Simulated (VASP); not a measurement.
# A VASP study of TaAs (PBE): structure first, properties next, part 2 of 2

What structure and properties does PBE give TaAs, and how near are they to the measured ones? The start is a computed cell from the Materials Project.

VASP 6.6.1; PBE; plane waves and PAW (Ta_pv, As).

So far. Step 4 (Single point with fields (PBE)): In this run the pressure is 0.05 GPa, small enough to go on. Step 5 (Band structure (PBE)): There is no gap at this level; the bands overlap by 0.03 eV. The relaxed cell has a = 3.466, c = 11.738 Å (conventional setting).

## 6. Total and projected DOS (PBE) (continued)

The density of states has structure finer than the step of the table below, so its rows give means over 1 eV, whole bins alone (the curve runs from -12.0 to 3.97 eV). Peaks (eV: height): total -11.1: 5.29, -1.3: 6.52, 3.0: 6.07, 3.6: 5.34; Ta d -1.3: 2.89, 2.5: 2.78, 3.0: 3.69, 3.6: 2.91; As p -5.5: 0.922, -3.1: 1.18, 3.0: 0.338, 3.6: 0.413; Ta p -3.1: 0.148, -1.3: 0.205, -0.9: 0.174, 3.6: 0.115; Ta s -5.9: 0.227, 2.5: 0.190, 3.1: 0.253, 3.6: 0.247.

States under -12.0 eV and over 4.0 eV are left out. Density of states against energy, zero at the Fermi level; means over each step; values in states/eV/cell:

| energy (eV) | total | Ta d | As p | Ta p | Ta s | As s |
| --- | --- | --- | --- | --- | --- | --- |
| -11 | 1.79 | 0.113 | 0.00465 | 0.0359 | 0.0131 | 1.06 |
| -10 | 0 | 0 | 0 | 0 | 0 | 0 |
| -9 | 0 | 0 | 0 | 0 | 0 | 0 |
| -8 | 0 | 0 | 0 | 0 | 0 | 0 |
| -7 | 0.521 | 0.0424 | 0.119 | 0.0107 | 0.0656 | 0.0111 |
| -6 | 2.18 | 0.293 | 0.527 | 0.0533 | 0.170 | 0.0362 |
| -5 | 1.72 | 0.284 | 0.436 | 0.0586 | 0.0714 | 0.0372 |
| -4 | 2.52 | 0.531 | 0.660 | 0.0943 | 0.0491 | 0.0340 |
| -3 | 3.57 | 1.01 | 0.955 | 0.109 | 0.0317 | 0.0133 |
| -2 | 1.98 | 0.750 | 0.381 | 0.0427 | 0.0101 | 0.00382 |
| -1 | 3.23 | 1.54 | 0.199 | 0.0845 | 0.0363 | 0.00563 |
| 0 | 0.830 | 0.509 | 0.0483 | 0.00424 | 0.00317 | 0.00285 |
| 1 | 2.21 | 1.46 | 0.101 | 0.0167 | 0.0133 | 0.0126 |
| 2 | 3.26 | 2.10 | 0.156 | 0.0269 | 0.0816 | 0.0697 |
| 3 | 4.02 | 2.40 | 0.222 | 0.0501 | 0.180 | 0.165 |

The finer mesh and the other smearing move the Fermi level by -0.02 eV from the 7×7×7 run, a small shift, which tests the Fermi level alone. Of the states within 0.3 eV of the Fermi level, the largest shares in the PAW spheres are Ta d 61 % and As p 6 %. The rest lies in smaller channels or between the spheres.

## 7. Zone-centre phonons (PBE)

Zone-centre modes test whether the atoms sit at a minimum within this cell. IBRION = 8 takes the force constants from linear response, which needs tightly converged orbitals.

INCAR reads:

```
SYSTEM = TaAs
PREC = Accurate
ENCUT = 400
EDIFF = 1E-08
NELM = 100
ISMEAR = 1
SIGMA = 0.2
LREAL = .FALSE.
ALGO = Normal
GGA = PE
NBANDS = 22
LASPH = .TRUE.
LORBIT = 11
LWAVE = .FALSE.
LCHARG = .FALSE.
KPAR = 4
IBRION = 8
ISIF = 2
```

POSCAR reads:

```
TaAs
1.0
    0.0000000000     -3.4663246137      0.0000000000
   -3.4663246137      0.0000000000      0.0000000000
    1.7331623068     -1.7331623068     -5.8688469380
Ta As
2 2
Direct
    0.5001829378      0.9998170622      0.9996341244
    0.7501829378      0.2498170622      0.4996341244
    0.0824164822      0.4175835178      0.8351670356
    0.3324164822      0.6675835178      0.3351670356
```

KPOINTS reads:

```
Automatic mesh
0
Gamma
12 12 12
0 0 0
```

The projector-augmented-wave data sets are Ta_pv and As (PBE family, release 64).

The run is started by

```console
mpirun -np 4 vasp_std
```

Run time: 22 min. Hardware: 4 MPI ranks of AMD EPYC 7R43, shared host; peak memory 3.9 GiB; 87 min of CPU time.

Energies printed during the response cycles are not total energies of the cell.

This step gave:

```
bands                     : 22
irreducible k-points      : 163
pressure of the cell      : -0.003347 GPa
largest force of the cell : 0.004172 eV/Å
Fermi energy              : 6.858 eV
```

The modes at Γ (shares of kinetic energy by element, %):

| mode | frequency (cm⁻¹) | symmetry | Ta % | As % |
| --- | --- | --- | --- | --- |
| 1 | 0.0 | acoustic | 71 | 29 |
| 2 | 0.0 | acoustic | 71 | 29 |
| 3 | 0.0 | acoustic | 71 | 29 |
| 4 | 120.5 | E | 79 | 21 |
| 5 | 120.5 | E | 79 | 21 |
| 6 | 163.1 | B | 99 | 1 |
| 7 | 222.8 | E | 28 | 72 |
| 8 | 222.8 | E | 28 | 72 |
| 9 | 242.1 | A1 | 29 | 71 |
| 10 | 246.2 | E | 22 | 78 |
| 11 | 246.2 | E | 22 | 78 |
| 12 | 251.7 | B | 1 | 99 |

Displacements in mode 4 (120.5 cm⁻¹), the largest set to 1:
```
Ta1  0.77  0.70  0.00
Ta2 -1.00 -0.54  0.00
As3  0.94  0.28  0.00
As4 -0.40 -0.66  0.00
```

Displacements in mode 8 (222.8 cm⁻¹), the largest set to 1:
```
Ta1 -0.06  0.13  0.00
Ta2  0.02 -0.41  0.00
As3  0.14 -0.34  0.00
As4 -0.05  1.00  0.00
```

The three acoustic modes come out at zero, and all others are real. By the characters of their eigenvectors the optical modes sort into (cm⁻¹) Raman active: E 120, B 163, E 223, A1 242, E 246, B 252; infrared active: E 120, E 223, A1 242, E 246. B labels carry no number here, since it depends on the setting of the axes.

## 8. Field gradients at the nuclei (PBE)

Field gradients probe how far the charge around each nucleus departs from cubic symmetry; LASPH keeps the non-spherical terms inside the spheres.

INCAR reads:

```
SYSTEM = TaAs
PREC = Accurate
ENCUT = 400
EDIFF = 1E-07
NELM = 100
ISMEAR = 0
SIGMA = 0.05
LREAL = .FALSE.
ALGO = Normal
GGA = PE
NBANDS = 22
LASPH = .TRUE.
LORBIT = 11
LWAVE = .FALSE.
LCHARG = .FALSE.
KPAR = 4
LEFG = .TRUE.
```

POSCAR is that of step 7.

KPOINTS reads:

```
Automatic mesh
0
Gamma
7 7 7
0 0 0
```

The run is started by

```console
mpirun -np 4 vasp_std
```

The job ended after 14 s (4 MPI ranks; peak memory 0.59 GiB).

Numbers from this step:

| Property | Result |
| --- | --- |
| irreducible k-points | 40 |
| free energy (TOTEN) | -35.10 eV |
| Fermi energy | 6.850 eV |
| pressure | 0.04548 GPa |

Electric field gradients, by row:

| atom | Vxx (V/Å²) | Vyy (V/Å²) | Vzz (V/Å²) | asymmetry |
| --- | --- | --- | --- | --- |
| Ta1 | 12.91 | 5.188 | -18.09 | 0.427 |
| Ta2 | 12.91 | 5.188 | -18.09 | 0.427 |
| As3 | -13.03 | -6.618 | 19.65 | 0.326 |
| As4 | -13.03 | -6.618 | 19.65 | 0.326 |

The largest gradient, 19.65 V/Å², sits on As3 and like sites; times the quadrupole moment of a nucleus that has one, it gives the coupling that NMR and NQR see.

## 9. What came out

```
relaxed volume                            : 17.63 Å³/atom
relaxed conventional cell a, b, c         : 3.466, 3.466, 11.738 Å
space group after relaxing, within 0.02 Å : I4_1md (No. 109)
band gap                                  : none; bands overlap by 0.03 eV
DOS at the Fermi level                    : 0.00112 states/eV/cell
highest zone-centre mode                  : 252 cm⁻¹
largest field gradient Vzz                : 19.65 V/Å² on As3
```

**Reading.** With PBE, TaAs relaxes to 17.63 Å³/atom in space group I4_1md (held by the symmetry of the run) and has bands that overlap by only 0.03 eV (a semimetal, or a small gap that this level closes). Band structure (PBE): Of the bands kept, 2 cross the Fermi level on this path. Zone-centre phonons (PBE): The highest mode in this list at Γ, 251.7 cm⁻¹, is mostly motion of As (99 % of the kinetic energy). Spin-orbit coupling is left out, and with elements this heavy it would split and shift bands near the Fermi level. Modes at Γ alone can't show that the crystal is stable at other wave vectors. No search among competing phases was made, and a listed structure need not be the one stable at ambient conditions. All values are for a static lattice at zero temperature.

Calculation against experiment:

| quantity | measured | PBE |
| --- | --- | --- |
| lattice constant a (Å) | 3.43349 | 3.466 (+1.0 %) |
| lattice constant c (Å) | 11.633 | 11.738 (+0.9 %) |
| Raman mode, E(1) (cm⁻¹) | 125.6 | 120 (-4.1 %) |
| Raman mode, E(2) (cm⁻¹) | 232.6 | 223 (-4.2 %) |
| Raman mode, A1 (cm⁻¹) | 251.9 | 242 (-3.9 %) |
| Raman mode, E(3) (cm⁻¹) | 260.9 | 246 (-5.6 %) |

Measured values from arxiv:2307.16009 (2023) and arxiv:1603.05741 (2016).

How well it matches: Measured modes were matched to the nearest mode of that symmetry; at PBE, 4 of them have a partner, and the computed frequencies miss them by 4.5 % on average (mean signed -4.5 %), which is fair agreement. 2 further measured lines are left out: they lack a usable label, or no computed mode of their label or degeneracy could be paired (by label, or within 15 % without labels). The lattice constant a is off by +1.0 %: fair agreement. The lattice constant c is off by +0.9 %: fair agreement. The grades are ours: good and fair within 0.7 and 1.5 % for the lattice constant a, 0.8 and 2 % for the lattice constant c and 3 and 7 % for the Raman mode. For lattice constants and Raman mode the calculation has a static lattice, without zero-point motion or thermal expansion (measured at up to 80 K). As a rule both would widen the computed cell, so the excess over experiment is if anything larger than shown.

[Lines on the potential files, build, host, timing and source positions are cut from VASP's logs without a mark.]

[Logs are printed without paths, hosts, clocks, repeated set-up lines and the standing remarks that a program may print on its own settings, such as how far it seeks lower states.]

[Hosts, paths, dates, database ids (printed as entryN), source tags and the programs' standing remarks are cut or masked in the printed files.]

[A measured line is paired with the nearest computed mode of its activity, which favours agreement.]

[In band tables of VASP the shares of atoms and orbitals are scaled to a sum of 1 inside the atoms' spheres.]
